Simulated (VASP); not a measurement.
# MnPbO3 (Pm-3m) in VASP: a series of runs

MnPbO3 is run at these levels: PBEsol+U; tasks: single point.

All numbers are computed with VASP 6.6.1; they aren't measurements. Logs are shortened: lines on timing, memory, paths and dates and some standing lists are left out, and cuts for length are marked.

## (1) The cell of the first run

The structure is cubic, space group Pm-3m (No. 221). The conventional cell has a = 3.915 Å, b = 3.915 Å, c = 3.915 Å, α = 90.00°, β = 90.00°, γ = 90.00°. Mn (site symmetry m-3m) has 6 O at 1.96 Å within 2.6 Å. Within 3.6 Å of Pb (site symmetry m-3m) lie 12 O at 2.77 Å and 8 Mn at 3.39 Å. Within 2.6 Å of O (site symmetry 4/mmm) lie 2 Mn at 1.96 Å.

## (2) Single point, PBEsol+U, collinear spin, ferromagnetic start

File INCAR:

```
SYSTEM = MnPbO3
PREC = Accurate
ENCUT = 520
EDIFF = 1E-6
ISMEAR = 0
SIGMA = 0.1
LREAL = .False.
LASPH = .True.
NELM = 150
ALGO = Normal
ISIF = 2
LWAVE = .False.
LCHARG = .False.
ISPIN = 2
MAGMOM = 2.8 0 0 0 0
LORBIT = 11
LMAXMIX = 4
LDAU = .True.
LDAUTYPE = 2
LDAUL = 2 -1 -1
LDAUU = 2 0 0
LDAUJ = 0 0 0
LDAUPRINT = 1
GGA = PS
NBANDS = 34
```

File KPOINTS:

```
Automatic mesh
0
Gamma
  7 7 7
  0 0 0
```

File POSCAR:

```
MnPbO3
1.0
    3.9146330000      0.0000000000      0.0000000000
    0.0000000000      3.9146330000      0.0000000000
    0.0000000000      0.0000000000      3.9146330000
Mn Pb O
1 1 3
Direct
    0.5000000000      0.5000000000      0.5000000000
    0.0000000000      0.0000000000      0.0000000000
    0.0000000000      0.5000000000      0.5000000000
    0.5000000000      0.0000000000      0.5000000000
    0.5000000000      0.5000000000      0.0000000000
```

Potentials or basis: VASP PAW PBE potentials, release 64 (Mn_pv, Pb_d, O).

Run with:

```console
$ cat potpaw_PBE.64/Mn_pv/POTCAR potpaw_PBE.64/Pb_d/POTCAR potpaw_PBE.64/O/POTCAR > POTCAR
$ mpirun -np 1 vasp_std > vasp.out
```

OUTCAR:

```text
SYSTEM = MnPbO3
   PREC = Accurate
   ENCUT = 520
   EDIFF = 1E-6
   ISMEAR = 0
   LREAL = .False.
   LASPH = .True.
   NELM = 150
   ISIF = 2
   ISPIN = 2
   LORBIT = 11
   GGA = PS

 ion  position               nearest neighbor table
   1  0.500  0.500  0.500-   3 1.96   4 1.96   5 1.96   5 1.96   4 1.96   3 1.96   2 3.39   2 3.39
                             2 3.39   2 3.39   2 3.39   2 3.39   2 3.39   2 3.39
   2  0.000  0.000  0.000-   3 2.77   4 2.77   5 2.77   3 2.77   4 2.77   3 2.77   5 2.77   3 2.77
                             4 2.77   5 2.77   4 2.77   5 2.77   1 3.39   1 3.39   1 3.39   1 3.39
   3  0.000  0.500  0.500-   1 1.96   1 1.96   2 2.77   2 2.77   2 2.77   2 2.77
   4  0.500  0.000  0.500-   1 1.96   1 1.96   2 2.77   2 2.77   2 2.77   2 2.77
   5  0.500  0.500  0.000-   1 1.96   1 1.96   2 2.77   2 2.77   2 2.77   2 2.77

  LATTYP: Found a simple cubic cell.
 ALAT       =     3.9146330000

  Lattice vectors:

 A1 = (   3.9146330000,   0.0000000000,   0.0000000000)
 A2 = (   0.0000000000,   3.9146330000,   0.0000000000)
 A3 = (   0.0000000000,   0.0000000000,   3.9146330000)

Analysis of symmetry for initial positions (statically):
=====================================================================
 Subroutine PRICEL returns:
 Original cell was already a primitive cell.

 Routine SETGRP: Setting up the symmetry group for a
 simple cubic supercell.

 Subroutine GETGRP returns: Found 48 space group operations
 (whereof 48 operations were pure point group operations)
 out of a pool of 48 trial point group operations.

The static configuration has the point symmetry O_h .

Analysis of symmetry for dynamics (positions and initial velocities):
=====================================================================
 Subroutine PRICEL returns:
 Original cell was already a primitive cell.

 Routine SETGRP: Setting up the symmetry group for a
 simple cubic supercell.

 Subroutine GETGRP returns: Found 48 space group operations
 (whereof 48 operations were pure point group operations)
 out of a pool of 48 trial point group operations.

The dynamic configuration has the point symmetry O_h .

Analysis of structural, dynamic, and magnetic symmetry:
=====================================================================
 Subroutine PRICEL returns:
 Original cell was already a primitive cell.

 Routine SETGRP: Setting up the symmetry group for a
 simple cubic supercell.

 Subroutine GETGRP returns: Found 48 space group operations
[... 178 lines left out ...]
  o =  0.9416  v =  0.0000 -0.9964  0.0000 -0.0850  0.0000  0.0000  0.0000  0.0000  0.0000  0.0000      0.0000  0.0000  0.0000  0.0000  0.0000  0.0000  0.0000  0.0000  0.0000  0.0000

 number of electron      44.9999970 magnetization       3.0005257

 Free energy of the ion-electron system (eV)
  ---------------------------------------------------
  ext. energy  EPLUGINS =         0.00000000
  ---------------------------------------------------
  free energy    TOTEN  =       -34.88475502 eV

  energy without entropy =      -34.87479630  energy(sigma->0) =      -34.87977566

 E-fermi :   5.8360     XC(G=0): -11.9439

 val. band max:        5.8304683663   @ k =   0.4286   0.4286   0.0000
 cond. band min:       5.8989432394   @ k =   0.1429   0.0000   0.0000
 fundamental gap:      0.0684748731
 Fermi energy:         5.8359647868

 spin component 1

 k-point     1 :       0.0000    0.0000    0.0000
  band No.  band energies     occupation
      1     -44.3855      1.00000
      2     -44.3855      1.00000
      3     -44.3855      1.00000
      4     -12.4510      1.00000
      5     -10.9627      1.00000
      6     -10.9627      1.00000
[... 729 lines left out ...]
     33      20.4218      0.00000
     34      23.2801      0.00000
 Fermi energy:         5.8359647868

 spin component 2

 k-point     1 :       0.0000    0.0000    0.0000
  band No.  band energies     occupation
      1     -40.8895      1.00000
      2     -40.8895      1.00000
      3     -40.8895      1.00000
      4     -12.4994      1.00000
      5     -10.9916      1.00000
      6     -10.9916      1.00000
[... 729 lines left out ...]
     33      20.7104      0.00000
     34      23.3950      0.00000

------------------------ aborting loop because EDIFF is reached ----------------------------------------

  FORCE on cell =-STRESS in cart. coord.  units (eV):
  Direction    XX          YY          ZZ          XY          YZ          ZX
  --------------------------------------------------------------------------------------
  -------------------------------------------------------------------------------------
  Total       -3.5147577     -3.5147577     -3.5147577     -0.0000000     -0.0000000     -0.0000000
  in kB      -93.8712954    -93.8712954    -93.8712954     -0.0000000     -0.0000000     -0.0000000
  external PRESSURE =     -93.8712954 kB  Pullay stress =       0.0000000 kB

 VOLUME and BASIS-vectors are now :
 -----------------------------------------------------------------------------
  energy-cutoff  :      520.00
  volume of cell :       59.99
      direct lattice vectors                 reciprocal lattice vectors
     3.914633000  0.000000000  0.000000000     0.255451788  0.000000000  0.000000000
     0.000000000  3.914633000  0.000000000     0.000000000  0.255451788  0.000000000
     0.000000000  0.000000000  3.914633000     0.000000000  0.000000000  0.255451788

 POSITION                                       TOTAL-FORCE (eV/Angst)
 -----------------------------------------------------------------------------------
      1.95732      1.95732      1.95732         0.000000      0.000000      0.000000
      0.00000      0.00000      0.00000         0.000000      0.000000      0.000000
      0.00000      1.95732      1.95732         0.000000      0.000000      0.000000
      1.95732      0.00000      1.95732         0.000000      0.000000      0.000000
      1.95732      1.95732      0.00000         0.000000      0.000000      0.000000
 -----------------------------------------------------------------------------------
    total drift:                                0.000000      0.000000     -0.000000

  FREE ENERGIE OF THE ION-ELECTRON SYSTEM (eV)
  ---------------------------------------------------
  free  energy   TOTEN  =       -34.8847550228 eV

  energy  without entropy=      -34.8747962967  energy(sigma->0) =      -34.87977566

 total charge

# of ion       s       p       d       tot
------------------------------------------
    1        0.308   6.371   4.833  11.512
    2        1.479   0.367   9.863  11.709
    3        1.569   3.372   0.000   4.941
    4        1.569   3.372   0.000   4.941
    5        1.569   3.372   0.000   4.941
--------------------------------------------------
tot          6.493  16.853  14.697  38.043

 magnetization (x)

# of ion       s       p       d       tot
------------------------------------------
    1        0.013   0.013   3.150   3.176
    2       -0.051   0.018   0.000  -0.033
    3        0.003  -0.079   0.000  -0.076
    4        0.003  -0.079   0.000  -0.076
    5        0.003  -0.079   0.000  -0.076
--------------------------------------------------
tot         -0.030  -0.206   3.150   2.915
```

stdout:

```text
POSCAR found type information on POSCAR MnPbO
 POSCAR found :  3 types and       5 ions
 scaLAPACK will be used
 -----------------------------------------------------------------------------
|                                                                             |
|                                                                             |
|     You enforced a specific xc type in the INCAR file but a different       |
|     I HOPE YOU KNOW WHAT YOU ARE DOING!                                     |
|                                                                             |
 -----------------------------------------------------------------------------

 LDA part: xc-table for (Slater+PW92), standard interpolation
 POSCAR, INCAR and KPOINTS ok, starting setup
 FFT: planning ... GRIDC
 FFT: planning ... GRID_SOFT
 FFT: planning ... GRID
 WAVECAR not read
 entering main loop
```

Run time: 2 min. Hardware: 1 thread of Intel Xeon Platinum 8259CL at 2.50GHz (Skylake/Cascade Lake), shared host; peak memory 0.22 GiB.

What came out:

```
Free energy                                           : -34.8848 eV
Pressure                                              : -9.4 GPa
Band gap on the k mesh                                : zero (filled and empty bands overlap)
Net moment                                            : 3.00 μB per cell
Site moments                                          : Mn +3.18; Pb -0.03; O -0.08 μB
Valence electrons inside the program's atomic spheres : Mn 11.51; Pb 11.71; O 4.94
```

Eigenvalues of the final occupation matrices:
```csv
site,spin,trace,eigenvalues
site 1 d,1,4.01,0.59 0.59 0.94 0.94 0.94
site 1 d,2,0.86,0.11 0.11 0.11 0.26 0.26
```

Caveat: the cell stands under tension; the PAW data sets were made with another functional, which shifts forces and pressure a little; spin-orbit coupling is left out, which moves the levels of the heavy elements; a cell with one magnetic atom can't hold antiferromagnetic order, which such compounds often take.

## (3) Single point, PBEsol+U, collinear spin, ferromagnetic start

File INCAR:

```
PREC = Accurate
ENCUT = 520
EDIFF = 1E-6
ISMEAR = 0
SIGMA = 0.1
LREAL = F
LASPH = T
NELM = 150
ALGO = Normal
ISIF = 2
LWAVE = F
LCHARG = T
ISPIN = 2
MAGMOM = 2.8 0 0 0 0
LORBIT = 11
LMAXMIX = 4
LDAU = T
LDAUTYPE = 2
LDAUL = 2 -1 -1
LDAUU = 4 0 0
LDAUJ = 0 0 0
LDAUPRINT = 1
GGA = PS
LELF = T
LVHAR = T
NBANDS = 34
```

File KPOINTS:

```
Automatic mesh
0
Gamma
  7 7 7
```

POSCAR is that of step 2.

Potentials or basis: VASP PAW PBE potentials, release 64 (Mn_pv, Pb_d, O).

Run with:

```console
$ cat potpaw_PBE.64/Mn_pv/POTCAR potpaw_PBE.64/Pb_d/POTCAR potpaw_PBE.64/O/POTCAR > POTCAR
$ mpirun -np 1 vasp_std > vasp.out
```

OUTCAR:

```text
PREC = Accurate
   ENCUT = 520
   EDIFF = 1E-6
   ISMEAR = 0
   LREAL = F
   LASPH = T
   NELM = 150
   ISIF = 2
   ISPIN = 2
   LORBIT = 11
   GGA = PS

 ion  position               nearest neighbor table
   1  0.500  0.500  0.500-   3 1.96   4 1.96   5 1.96   5 1.96   4 1.96   3 1.96   2 3.39   2 3.39
                             2 3.39   2 3.39   2 3.39   2 3.39   2 3.39   2 3.39
   2  0.000  0.000  0.000-   3 2.77   4 2.77   5 2.77   3 2.77   4 2.77   3 2.77   5 2.77   3 2.77
                             4 2.77   5 2.77   4 2.77   5 2.77   1 3.39   1 3.39   1 3.39   1 3.39
   3  0.000  0.500  0.500-   1 1.96   1 1.96   2 2.77   2 2.77   2 2.77   2 2.77
   4  0.500  0.000  0.500-   1 1.96   1 1.96   2 2.77   2 2.77   2 2.77   2 2.77
   5  0.500  0.500  0.000-   1 1.96   1 1.96   2 2.77   2 2.77   2 2.77   2 2.77

  LATTYP: Found a simple cubic cell.
 ALAT       =     3.9146330000

  Lattice vectors:

 A1 = (   3.9146330000,   0.0000000000,   0.0000000000)
 A2 = (   0.0000000000,   3.9146330000,   0.0000000000)
 A3 = (   0.0000000000,   0.0000000000,   3.9146330000)

Analysis of symmetry for initial positions (statically):
=====================================================================
 Subroutine PRICEL returns:
[... 1722 lines left out ...]
  Total       -2.6098584     -2.6098584     -2.6098584     -0.0000000      0.0000000     -0.0000000
  in kB      -69.7034641    -69.7034641    -69.7034641     -0.0000000      0.0000000     -0.0000000
  external PRESSURE =     -69.7034641 kB  Pullay stress =       0.0000000 kB

 VOLUME and BASIS-vectors are now :
 -----------------------------------------------------------------------------
  energy-cutoff  :      520.00
  volume of cell :       59.99
      direct lattice vectors                 reciprocal lattice vectors
     3.914633000  0.000000000  0.000000000     0.255451788  0.000000000  0.000000000
     0.000000000  3.914633000  0.000000000     0.000000000  0.255451788  0.000000000
     0.000000000  0.000000000  3.914633000     0.000000000  0.000000000  0.255451788

 POSITION                                       TOTAL-FORCE (eV/Angst)
 -----------------------------------------------------------------------------------
      1.95732      1.95732      1.95732         0.000000      0.000000      0.000000
      0.00000      0.00000      0.00000         0.000000      0.000000      0.000000
      0.00000      1.95732      1.95732         0.000000      0.000000      0.000000
      1.95732      0.00000      1.95732         0.000000      0.000000      0.000000
      1.95732      1.95732      0.00000         0.000000      0.000000      0.000000
 -----------------------------------------------------------------------------------
    total drift:                                0.000000      0.000000     -0.000000

  FREE ENERGIE OF THE ION-ELECTRON SYSTEM (eV)
  ---------------------------------------------------
  free  energy   TOTEN  =       -33.6350469056 eV

  energy  without entropy=      -33.6270459905  energy(sigma->0) =      -33.63104645

 total charge

# of ion       s       p       d       tot
------------------------------------------
    1        0.311   6.371   4.821  11.504
    2        1.467   0.372   9.864  11.703
    3        1.570   3.375   0.000   4.945
    4        1.570   3.375   0.000   4.945
    5        1.570   3.375   0.000   4.945
--------------------------------------------------
tot          6.488  16.868  14.685  38.041

 magnetization (x)

# of ion       s       p       d       tot
------------------------------------------
    1        0.016   0.013   3.435   3.464
    2       -0.068   0.018  -0.000  -0.050
    3        0.002  -0.155   0.000  -0.153
    4        0.002  -0.155   0.000  -0.153
    5        0.002  -0.155   0.000  -0.153
--------------------------------------------------
tot         -0.046  -0.433   3.435   2.956
```

Wall time 2.3 min (1 thread of Intel Xeon Platinum 8259CL at 2.50GHz (Skylake/Cascade Lake), shared host); peak memory 0.23 GiB.

Results:

```
Free energy                                           : -33.6350 eV
Pressure                                              : -7.0 GPa
Band gap on the k mesh                                : zero (filled and empty bands overlap)
Net moment                                            : 3.01 μB per cell
Site moments                                          : Mn +3.46; Pb -0.05; O -0.15 μB
Valence electrons inside the program's atomic spheres : Mn 11.50; Pb 11.70; O 4.95
```

Eigenvalues of the final occupation matrices:
| site | spin | trace | eigenvalues |
| --- | --- | --- | --- |
| site 1 d | 1 | 4.14 | 0.64 0.64 0.95 0.95 0.95 |
| site 1 d | 2 | 0.71 | 0.08 0.08 0.08 0.23 0.23 |

Caveat: the cell stands under tension; the PAW data sets were made with another functional, which shifts forces and pressure a little; spin-orbit coupling is left out, which moves the levels of the heavy elements; a cell with one magnetic atom can't hold antiferromagnetic order, which such compounds often take. The state reached can hang on the start; a lower one may exist.

## (4) Single point, PBEsol+U, collinear spin, ferromagnetic start

File INCAR:

```
SYSTEM = MnPbO3
  ALGO = Normal
  EDIFF = 1E-6
  ENCUT = 520
  GGA = PS
  ISIF = 2
  ISMEAR = 0
  ISPIN = 2
  LASPH = .TRUE.
  LCHARG = .FALSE.
  LDAU = .TRUE.
  LDAUJ = 0 0 0
  LDAUL = 2 -1 -1
  LDAUPRINT = 1
  LDAUTYPE = 2
  LDAUU = 6 0 0
  LMAXMIX = 4
  LORBIT = 11
  LREAL = .FALSE.
  LWAVE = .FALSE.
  MAGMOM = 2.8 0 0 0 0
  NBANDS = 34
  NELM = 150
  PREC = Accurate
  SIGMA = 0.1
```

File KPOINTS:

```
k-points
0
G
  7 7 7
  0 0 0
```

POSCAR is that of step 3.

Run with:

```console
$ cat potpaw_PBE.64/Mn_pv/POTCAR potpaw_PBE.64/Pb_d/POTCAR potpaw_PBE.64/O/POTCAR > POTCAR
$ mpirun -np 1 vasp_std > vasp.out
```

Run time: 1.9 min. Hardware: 1 thread of Intel Xeon Platinum 8259CL at 2.50GHz (Skylake/Cascade Lake), shared host; peak memory 0.22 GiB.

It converged, with:

- Free energy: -32.5329 eV
- Pressure: -4.1 GPa
- Band gap on the k mesh: zero (filled and empty bands overlap)
- Net moment: 3.01 μB per cell
- Site moments: Mn +3.71; Pb -0.05; O -0.22 μB
- Valence electrons inside the program's atomic spheres: Mn 11.50; Pb 11.70; O 4.95

Levels at points of the mesh, in eV from the Fermi level:
Spin up:
```tsv
k point	band 21	band 22	band 23	band 24	band 25	band 26	band 27	band 28
(0.00, 0.00, 0.00)	-1.19	-1.19	-1.19	-0.87	-0.87	-0.87	7.95	7.95
```
Spin down:
```tsv
k point	band 17	band 18	band 19	band 20	band 21	band 22	band 23	band 24	band 25	band 26
(0.00, 0.00, 0.00)	-1.44	-1.44	-1.30	-1.30	-1.30	3.62	3.62	3.62	3.99	3.99
```

Eigenvalues of the final occupation matrices:
```
    site  spin  trace               eigenvalues
site 1 d     1   4.26  0.69 0.69 0.96 0.96 0.96
site 1 d     2   0.59  0.06 0.06 0.06 0.20 0.20
```

Caveat: the cell stands under tension; the PAW data sets were made with another functional, which shifts forces and pressure a little; spin-orbit coupling is left out, which moves the levels of the heavy elements; a cell with one magnetic atom can't hold antiferromagnetic order, which such compounds often take. The state reached can hang on the start; a lower one may exist.

## (5) Summary

| U | gap on the mesh (eV) | pressure (GPa) | moment (μB) |
| --- | --- | --- | --- |
| Mn d U = 2.0 eV | none | -9.4 | 3.00 |
| Mn d U = 4.0 eV | none | -7.0 | 3.01 |
| Mn d U = 6.0 eV | none | -4.1 | 3.01 |

Alike in all rows: task single point; level PBEsol+U; potentials or basis VASP PAW PBE potentials, release 64 (Mn_pv, Pb_d, O); spin collinear, ferromagnetic start; cell as given; k mesh 7 × 7 × 7; cutoff (eV) 520; smearing gaussian 0.1 eV.

Caveats: the cell stands under tension; the PAW data sets were made with another functional, which shifts forces and pressure a little; spin-orbit coupling is left out, which moves the levels of the heavy elements; a cell with one magnetic atom can't hold antiferromagnetic order, which such compounds often take.

Total energies depend on the potentials used, so only differences within one code and one set of settings carry meaning.

The gap in the log of VASP goes by the Fermi energy; the results here count the filled bands.